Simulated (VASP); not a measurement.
# SrNbO3 (Pm-3m) in VASP: a series of runs

Runs on SrNbO3. Level: PBEsol. Tasks: single point.

Everything below comes from runs of VASP 6.6.1. Logs are shortened: lines on timing, memory, paths and dates and some standing lists are left out, and cuts for length are marked.

## Step 1: The crystal as given

The structure is cubic, space group Pm-3m (No. 221). The conventional cell has a = 4.070 Å, b = 4.070 Å, c = 4.070 Å, α = 90.00°, β = 90.00°, γ = 90.00°. Sr (site symmetry m-3m) is surrounded by 12 O at 2.88 Å. Nb (site symmetry m-3m) has 6 O at 2.03 Å as nearest neighbours. Around O (site symmetry 4/mmm) lie 2 Nb at 2.03 Å.

The cell comes from a database or a generator and needn't be the stable form of this composition.

## Step 2: Single point, PBEsol

The input, INCAR:

```
PREC = Accurate
ENCUT = 520
EDIFF = 1E-6
ISMEAR = 1
SIGMA = 0.1
LREAL = False
LASPH = True
NELM = 80
ALGO = Normal
ISIF = 2
LWAVE = False
LCHARG = True
GGA = PS
LELF = True
LVHAR = True
NBANDS = 28
```

The input, KPOINTS:

```
Automatic mesh
0
Gamma
  3 3 3
```

The input, POSCAR:

```
SrNbO3
1.0
    4.0696897600      0.0000000000      0.0000000000
    0.0000000000      4.0696897600      0.0000000000
    0.0000000000      0.0000000000      4.0696897600
Sr Nb O
1 1 3
Direct
    0.5000000000      0.5000000000      0.5000000000
    0.0000000000      0.0000000000      0.0000000000
    0.0000000000      0.5000000000      0.0000000000
    0.0000000000      0.0000000000      0.5000000000
    0.5000000000      0.0000000000      0.0000000000
```

Potentials or basis: VASP PAW PBE potentials, release 64 (Sr_sv, Nb_sv, O).

Command:

```
> cat potpaw_PBE.64/Sr_sv/POTCAR potpaw_PBE.64/Nb_sv/POTCAR potpaw_PBE.64/O/POTCAR > POTCAR
> mpirun -np 1 vasp_std > vasp.out
```

OUTCAR:

```text
PREC = Accurate
   ENCUT = 520
   EDIFF = 1E-6
   ISMEAR = 1
   LREAL = False
   LASPH = True
   NELM = 80
   ISIF = 2
   GGA = PS

 ion  position               nearest neighbor table
   1  0.500  0.500  0.500-   3 2.88   4 2.88   5 2.88   3 2.88   5 2.88   4 2.88   5 2.88   5 2.88
                             3 2.88   4 2.88   3 2.88   4 2.88   2 3.52   2 3.52   2 3.52   2 3.52
   2  0.000  0.000  0.000-   3 2.03   4 2.03   5 2.03   4 2.03   3 2.03   5 2.03   1 3.52   1 3.52
                             1 3.52   1 3.52   1 3.52   1 3.52   1 3.52   1 3.52
   3  0.000  0.500  0.000-   2 2.03   2 2.03   1 2.88   1 2.88   1 2.88   1 2.88
   4  0.000  0.000  0.500-   2 2.03   2 2.03   1 2.88   1 2.88   1 2.88   1 2.88
   5  0.500  0.000  0.000-   2 2.03   2 2.03   1 2.88   1 2.88   1 2.88   1 2.88

  LATTYP: Found a simple cubic cell.
 ALAT       =     4.0696897600

  Lattice vectors:

 A1 = (   4.0696897600,   0.0000000000,   0.0000000000)
 A2 = (   0.0000000000,   4.0696897600,   0.0000000000)
 A3 = (   0.0000000000,   0.0000000000,   4.0696897600)

Analysis of symmetry for initial positions (statically):
=====================================================================
 Subroutine PRICEL returns:
 Original cell was already a primitive cell.

 Routine SETGRP: Setting up the symmetry group for a
 simple cubic supercell.

 Subroutine GETGRP returns: Found 48 space group operations
 (whereof 48 operations were pure point group operations)
 out of a pool of 48 trial point group operations.

The static configuration has the point symmetry O_h .

Analysis of symmetry for dynamics (positions and initial velocities):
=====================================================================
 Subroutine PRICEL returns:
 Original cell was already a primitive cell.

 Routine SETGRP: Setting up the symmetry group for a
 simple cubic supercell.

 Subroutine GETGRP returns: Found 48 space group operations
 (whereof 48 operations were pure point group operations)
 out of a pool of 48 trial point group operations.

The dynamic configuration has the point symmetry O_h .

 Subroutine INISYM returns: Found 48 space group operations
 (whereof 48 operations are pure point group operations),
 and found     1 'primitive' translations

----------------------------------------------------------------------------------------

                                     Primitive cell

  volume of cell :      67.4037

  direct lattice vectors                    reciprocal lattice vectors
     4.069689760  0.000000000  0.000000000     0.245718976  0.000000000  0.000000000
     0.000000000  4.069689760  0.000000000     0.000000000  0.245718976  0.000000000
     0.000000000  0.000000000  4.069689760     0.000000000  0.000000000  0.245718976

  length of vectors
     4.069689760  4.069689760  4.069689760     0.245718976  0.245718976  0.245718976

  position of ions in fractional coordinates (direct lattice)
     0.500000000  0.500000000  0.500000000
     0.000000000  0.000000000  0.000000000
     0.000000000  0.500000000  0.000000000
     0.000000000  0.000000000  0.500000000
     0.500000000  0.000000000  0.000000000

  ion indices of the primitive-cell ions
   primitive index   ion index
                 1           1
                 2           2
                 3           3
                 4           4
                 5           5

----------------------------------------------------------------------------------------

 KPOINTS: Automatic mesh

Automatic generation of k-mesh.
 Grid dimensions read from file:
 generate k-points for:    3    3    3

 Generating k-lattice:

  Cartesian coordinates                     Fractional coordinates (reciprocal lattice)
     0.081906325  0.000000000  0.000000000     0.333333333  0.000000000  0.000000000
     0.000000000  0.081906325  0.000000000     0.000000000  0.333333333  0.000000000
     0.000000000  0.000000000  0.081906325     0.000000000  0.000000000  0.333333333

  Length of vectors
     0.081906325  0.081906325  0.081906325

  Shift w.r.t. Gamma in fractional coordinates (k-lattice)
     0.000000000  0.000000000  0.000000000

 Subroutine IBZKPT returns following result:
 ===========================================

 Found      4 irreducible k-points:

 Following reciprocal coordinates:
            Coordinates               Weight
  0.000000  0.000000  0.000000      1.000000
  0.333333  0.000000  0.000000      6.000000
  0.333333  0.333333  0.000000     12.000000
  0.333333  0.333333  0.333333      8.000000
   k-points           NKPTS =      4   k-points in BZ     NKDIM =      4   number of bands    NBANDS=     28
   number of dos      NEDOS =    301   number of ions     NIONS =      5
   total plane-waves  NPLWV =  27000
   dimension x,y,z NGX =    30 NGY =   30 NGZ =   30
   dimension x,y,z NGXF=    60 NGYF=   60 NGZF=   60
   ions per type =               1   1   3
   NGX,Y,Z   is equivalent  to a cutoff of  12.25, 12.25, 12.25 a.u.
   NGXF,Y,Z  is equivalent  to a cutoff of  24.51, 24.51, 24.51 a.u.
 SYSTEM =  unknown system
   PREC   = accura    normal or accurate (medium, high low for compatibility)
   ISTART =      0    job   : 0-new  1-cont  2-samecut
   ICHARG =      2    charge: 1-file 2-atom 10-const
   ISPIN  =      1    spin polarized calculation?
   LNONCOLLINEAR =      F non collinear calculations
   LSORBIT =      F    spin-orbit coupling
   LASPH  =      T    aspherical Exc in radial PAW
   ENCUT  =  520.0 eV  38.22 Ry    6.18 a.u.   7.57  7.57  7.57*2*pi/ulx,y,z
   NELM   =     80;   NELMIN=  2; NELMDL= -5     # of ELM steps
   EDIFF  = 0.1E-05   stopping-criterion for ELM
   LREAL  =      F    real-space projection
   EDIFFG = 0.1E-04   stopping-criterion for IOM
   NSW    =      0    number of steps for IOM
   IBRION =     -1    ionic relax: 0-MD 1-quasi-New 2-CG
   NFREE  =      0    steps in history (QN), initial steepest desc. (CG)
   ISIF   =      2    stress and relaxation
   ISYM   =      2    0-nonsym 1-usesym 2-fastsym
   POTIM  = 0.5000    time-step for ionic-motion
   TEBEG  =    0.0;   TEEND  =   0.0 temperature during run
   PSTRESS=    0.0 pullay stress
   NELECT =      41.0000    total number of electrons
   NUPDOWN=      -1.0000    fix difference up-down
   EMIN   =  10.00;   EMAX   =-10.00  energy-range for DOS
   EFERMI =   0.00;   METHOD = LEGACY
   ISMEAR =     1;   SIGMA  =   0.10  broadening in eV -4-tet -1-fermi 0-gaus
   EFERMI_NEDOS =   21; number of points for ismear=-14 and -15
   IALGO  =     38    algorithm
   IMIX   =      4    mixing-type and parameters
     AMIX     =   0.40;   BMIX     =  1.00
     AMIX_MAG =   1.60;   BMIX_MAG =  1.00
  volume/ion in A,a.u.               =      13.48        90.97
  Fermi-wavevector in a.u.,A,eV,Ry     =   1.387101  2.621241 26.178286  1.924050
  Thomas-Fermi vector in A             =   2.511354
   LORBIT       =      0    0 simple, 1 ext, 2 COOP (PROOUT), +10 PAW based schemes
   GGA     = PS    functional components
   LHFCALC =     F    Hartree Fock is set to
   AEXX    =    0.0000 exact exchange contribution
   IVDW    =     0    specifies the selected vdW correction
   LEPSILON=     F    determine dielectric tensor
   LRPA    =     F    only Hartree local field effects (RPA)
 non-spin polarized calculation
 Methfessel and Paxton  Order N= 1 SIGMA  =   0.10
  energy-cutoff  :      520.00
  volume of cell :       67.40
 maximum number of plane-waves:      1839
 NGX is ok and might be reduce to    30
   NGX = 15   NGY = 15   NGZ = 15

 number of electron      40.9999976 magnetization

 Free energy of the ion-electron system (eV)
  ---------------------------------------------------
  ext. energy  EPLUGINS =         0.00000000
  ---------------------------------------------------
  free energy    TOTEN  =       -42.92259258 eV

  energy without entropy =      -42.91378420  energy(sigma->0) =      -42.91965645

 E-fermi :   8.0513     XC(G=0): -11.1887

 val. band max:        6.3576258278   @ k =   0.3333   0.0000   0.0000
 cond. band min:       8.0728557885   @ k =   0.3333   0.0000   0.0000
 fundamental gap:      1.7152299607
 Fermi energy:         8.0513011062

 k-point     1 :       0.0000    0.0000    0.0000
  band No.  band energies     occupation
      1     -49.2833      2.00000
      2     -29.0469      2.00000
      3     -25.4747      2.00000
      4     -25.4747      2.00000
      5     -25.4747      2.00000
      6     -12.9894      2.00000
[... 20 lines left out ...]
     27      10.1529      0.00000
     28      10.1529      0.00000

 k-point     2 :       0.3333    0.0000    0.0000
  band No.  band energies     occupation
      1     -49.2817      2.00000
      2     -29.0398      2.00000
      3     -25.5764      2.00000
      4     -25.4710      2.00000
      5     -25.4710      2.00000
      6     -13.1514      2.00000
[... 20 lines left out ...]
     27      10.8607      0.00000
     28      11.5940      0.00000

 k-point     3 :       0.3333    0.3333    0.0000
  band No.  band energies     occupation
      1     -49.2801      2.00000
      2     -29.0302      2.00000
      3     -25.5771      2.00000
      4     -25.5752      2.00000
      5     -25.4675      2.00000
      6     -12.8281      2.00000
[... 20 lines left out ...]
     27      11.7145      0.00000
     28      12.2376      0.00000

 k-point     4 :       0.3333    0.3333    0.3333
  band No.  band energies     occupation
      1     -49.2785      2.00000
      2     -29.0213      2.00000
      3     -25.5730      2.00000
      4     -25.5727      2.00000
      5     -25.5727      2.00000
      6     -12.2912      2.00000
[... 20 lines left out ...]
     27      12.3420      0.00000
     28      12.3420      0.00000

------------------------ aborting loop because EDIFF is reached ----------------------------------------

  FORCE on cell =-STRESS in cart. coord.  units (eV):
  Direction    XX          YY          ZZ          XY          YZ          ZX
  --------------------------------------------------------------------------------------
  -------------------------------------------------------------------------------------
  Total       -2.6323018     -2.6323018     -2.6323018      0.0000000      0.0000000      0.0000000
  in kB      -62.5694521    -62.5694521    -62.5694521      0.0000000      0.0000000      0.0000000
  external PRESSURE =     -62.5694521 kB  Pullay stress =       0.0000000 kB

 VOLUME and BASIS-vectors are now :
 -----------------------------------------------------------------------------
  energy-cutoff  :      520.00
  volume of cell :       67.40
      direct lattice vectors                 reciprocal lattice vectors
     4.069689760  0.000000000  0.000000000     0.245718976  0.000000000  0.000000000
     0.000000000  4.069689760  0.000000000     0.000000000  0.245718976  0.000000000
     0.000000000  0.000000000  4.069689760     0.000000000  0.000000000  0.245718976

 POSITION                                       TOTAL-FORCE (eV/Angst)
 -----------------------------------------------------------------------------------
      2.03484      2.03484      2.03484         0.000000      0.000000      0.000000
      0.00000      0.00000      0.00000         0.000000      0.000000      0.000000
      0.00000      2.03484      0.00000         0.000000      0.000000      0.000000
      0.00000      0.00000      2.03484         0.000000      0.000000      0.000000
      2.03484      0.00000      0.00000         0.000000      0.000000      0.000000
 -----------------------------------------------------------------------------------
    total drift:                                0.000000     -0.000000      0.000000

  FREE ENERGIE OF THE ION-ELECTRON SYSTEM (eV)
  ---------------------------------------------------
  free  energy   TOTEN  =       -42.9225925808 eV

  energy  without entropy=      -42.9137841954  energy(sigma->0) =      -42.91965645
```

It took 10 s on 1 thread of Intel Xeon Platinum 8488C (Sapphire Rapids), shared host; peak memory 0.16 GiB.

What came out:

```yaml
Free_energy: -42.9226 eV
Pressure: -6.3 GPa
Band_gap_on_the_k_mesh: none (metal or under the smearing width)
```

Caveat: the k mesh is coarse (spacing up to 0.51 Å⁻¹), so the values aren't converged; the PAW data sets were made with another functional, which shifts forces and pressure a little; an odd number of electrons without spin polarisation forces a metal; a magnetic or distorted state may lie lower.

## Step 3: Single point, PBEsol

The input, INCAR:

```
  ALGO = Normal
  EDIFF = 1E-6
  ENCUT = 520
  GGA = PS
  ISIF = 2
  ISMEAR = 1
  LASPH = T
  LCHARG = F
  LREAL = F
  LWAVE = F
  NBANDS = 28
  NELM = 100
  PREC = Accurate
  SIGMA = 0.1
```

The input, KPOINTS:

```
k-points
0
Gamma
  6 6 6
```

POSCAR is that of step 2.

Potentials or basis: VASP PAW PBE potentials, release 64 (Sr_sv, Nb_sv, O).

Command:

```
> cat potpaw_PBE.64/Sr_sv/POTCAR potpaw_PBE.64/Nb_sv/POTCAR potpaw_PBE.64/O/POTCAR > POTCAR
> mpirun -np 1 vasp_std > vasp.out
```

OUTCAR:

```text
EDIFF = 1E-6
   ENCUT = 520
   GGA = PS
   ISIF = 2
   ISMEAR = 1
   LASPH = T
   LREAL = F
   NELM = 100
   PREC = Accurate

 ion  position               nearest neighbor table
   1  0.500  0.500  0.500-   3 2.88   4 2.88   5 2.88   3 2.88   5 2.88   4 2.88   5 2.88   5 2.88
                             3 2.88   4 2.88   3 2.88   4 2.88   2 3.52   2 3.52   2 3.52   2 3.52
   2  0.000  0.000  0.000-   3 2.03   4 2.03   5 2.03   4 2.03   3 2.03   5 2.03   1 3.52   1 3.52
                             1 3.52   1 3.52   1 3.52   1 3.52   1 3.52   1 3.52
   3  0.000  0.500  0.000-   2 2.03   2 2.03   1 2.88   1 2.88   1 2.88   1 2.88
   4  0.000  0.000  0.500-   2 2.03   2 2.03   1 2.88   1 2.88   1 2.88   1 2.88
   5  0.500  0.000  0.000-   2 2.03   2 2.03   1 2.88   1 2.88   1 2.88   1 2.88

  LATTYP: Found a simple cubic cell.
 ALAT       =     4.0696897600

  Lattice vectors:

 A1 = (   4.0696897600,   0.0000000000,   0.0000000000)
 A2 = (   0.0000000000,   4.0696897600,   0.0000000000)
 A3 = (   0.0000000000,   0.0000000000,   4.0696897600)

Analysis of symmetry for initial positions (statically):
=====================================================================
 Subroutine PRICEL returns:
 Original cell was already a primitive cell.

 Routine SETGRP: Setting up the symmetry group for a
 simple cubic supercell.

 Subroutine GETGRP returns: Found 48 space group operations
 (whereof 48 operations were pure point group operations)
 out of a pool of 48 trial point group operations.

The static configuration has the point symmetry O_h .

Analysis of symmetry for dynamics (positions and initial velocities):
=====================================================================
 Subroutine PRICEL returns:
 Original cell was already a primitive cell.

 Routine SETGRP: Setting up the symmetry group for a
 simple cubic supercell.

 Subroutine GETGRP returns: Found 48 space group operations
 (whereof 48 operations were pure point group operations)
[... 123 lines left out ...]
     AMIX_MAG =   1.60;   BMIX_MAG =  1.00
  volume/ion in A,a.u.               =      13.48        90.97
  Fermi-wavevector in a.u.,A,eV,Ry     =   1.387101  2.621241 26.178286  1.924050
  Thomas-Fermi vector in A             =   2.511354
   LORBIT       =      0    0 simple, 1 ext, 2 COOP (PROOUT), +10 PAW based schemes
   GGA     = PS    functional components
   LHFCALC =     F    Hartree Fock is set to
   AEXX    =    0.0000 exact exchange contribution
   IVDW    =     0    specifies the selected vdW correction
   LEPSILON=     F    determine dielectric tensor
   LRPA    =     F    only Hartree local field effects (RPA)
 non-spin polarized calculation
 Methfessel and Paxton  Order N= 1 SIGMA  =   0.10
  energy-cutoff  :      520.00
  volume of cell :       67.40
 maximum number of plane-waves:      1856
   NGX = 15   NGY = 15   NGZ = 15

 number of electron      40.9999976 magnetization

 Free energy of the ion-electron system (eV)
  ---------------------------------------------------
  ext. energy  EPLUGINS =         0.00000000
  ---------------------------------------------------
  free energy    TOTEN  =       -43.02007434 eV

  energy without entropy =      -43.01878238  energy(sigma->0) =      -43.01964369

 E-fermi :   7.2757     XC(G=0): -11.1903

 val. band max:        7.2494288420   @ k =   0.1667   0.1667   0.1667
 cond. band min:       7.3186051609   @ k =   0.1667   0.1667   0.1667
 fundamental gap:      0.0691763190
 Fermi energy:         7.2757495333

 k-point     1 :       0.0000    0.0000    0.0000
  band No.  band energies     occupation
      1     -49.2772      2.00000
      2     -29.0362      2.00000
      3     -25.4697      2.00000
      4     -25.4697      2.00000
      5     -25.4697      2.00000
      6     -13.0095      2.00000
[... 609 lines left out ...]
     27      12.6818      0.00000
     28      12.9739      0.00000

------------------------ aborting loop because EDIFF is reached ----------------------------------------

  FORCE on cell =-STRESS in cart. coord.  units (eV):
  Direction    XX          YY          ZZ          XY          YZ          ZX
  --------------------------------------------------------------------------------------
  -------------------------------------------------------------------------------------
  Total       -2.7995616     -2.7995616     -2.7995616      0.0000000      0.0000000      0.0000000
  in kB      -66.5451941    -66.5451941    -66.5451941      0.0000000      0.0000000      0.0000000
  external PRESSURE =     -66.5451941 kB  Pullay stress =       0.0000000 kB

 VOLUME and BASIS-vectors are now :
 -----------------------------------------------------------------------------
  energy-cutoff  :      520.00
  volume of cell :       67.40
      direct lattice vectors                 reciprocal lattice vectors
     4.069689760  0.000000000  0.000000000     0.245718976  0.000000000  0.000000000
     0.000000000  4.069689760  0.000000000     0.000000000  0.245718976  0.000000000
     0.000000000  0.000000000  4.069689760     0.000000000  0.000000000  0.245718976

 POSITION                                       TOTAL-FORCE (eV/Angst)
 -----------------------------------------------------------------------------------
      2.03484      2.03484      2.03484         0.000000      0.000000      0.000000
      0.00000      0.00000      0.00000         0.000000      0.000000      0.000000
      0.00000      2.03484      0.00000         0.000000      0.000000      0.000000
      0.00000      0.00000      2.03484         0.000000      0.000000      0.000000
      2.03484      0.00000      0.00000         0.000000      0.000000      0.000000
 -----------------------------------------------------------------------------------
    total drift:                                0.000000     -0.000000      0.000000

  FREE ENERGIE OF THE ION-ELECTRON SYSTEM (eV)
  ---------------------------------------------------
  free  energy   TOTEN  =       -43.0200743411 eV

  energy  without entropy=      -43.0187823782  energy(sigma->0) =      -43.01964369
```

It took 30 s on 1 thread of Intel Xeon Platinum 8488C (Sapphire Rapids), shared host; peak memory 0.18 GiB.

Results:

```yaml
Free_energy: -43.0201 eV
Pressure: -6.7 GPa
Band_gap_on_the_k_mesh: none (metal or under the smearing width)
```

Levels at points of the mesh, in eV from the Fermi level:
| k point | band 18 | band 19 | band 20 | band 21 | band 22 | band 23 |
| --- | --- | --- | --- | --- | --- | --- |
| (0.00, 0.00, 0.00) | -3.88 | -3.88 | -3.88 | -1.12 | -1.12 | -1.12 |
| (0.50, 0.00, 0.00) | -5.18 | -4.10 | -4.10 | -0.84 | 1.43 | 1.43 |
| (0.50, 0.50, 0.00) | -4.92 | -4.62 | -3.52 | 1.47 | 1.47 | 2.32 |
| (0.50, 0.50, 0.50) | -3.44 | -3.44 | -3.44 | 2.65 | 2.65 | 2.65 |

Caveat: the PAW data sets were made with another functional, which shifts forces and pressure a little; an odd number of electrons without spin polarisation forces a metal; a magnetic or distorted state may lie lower.
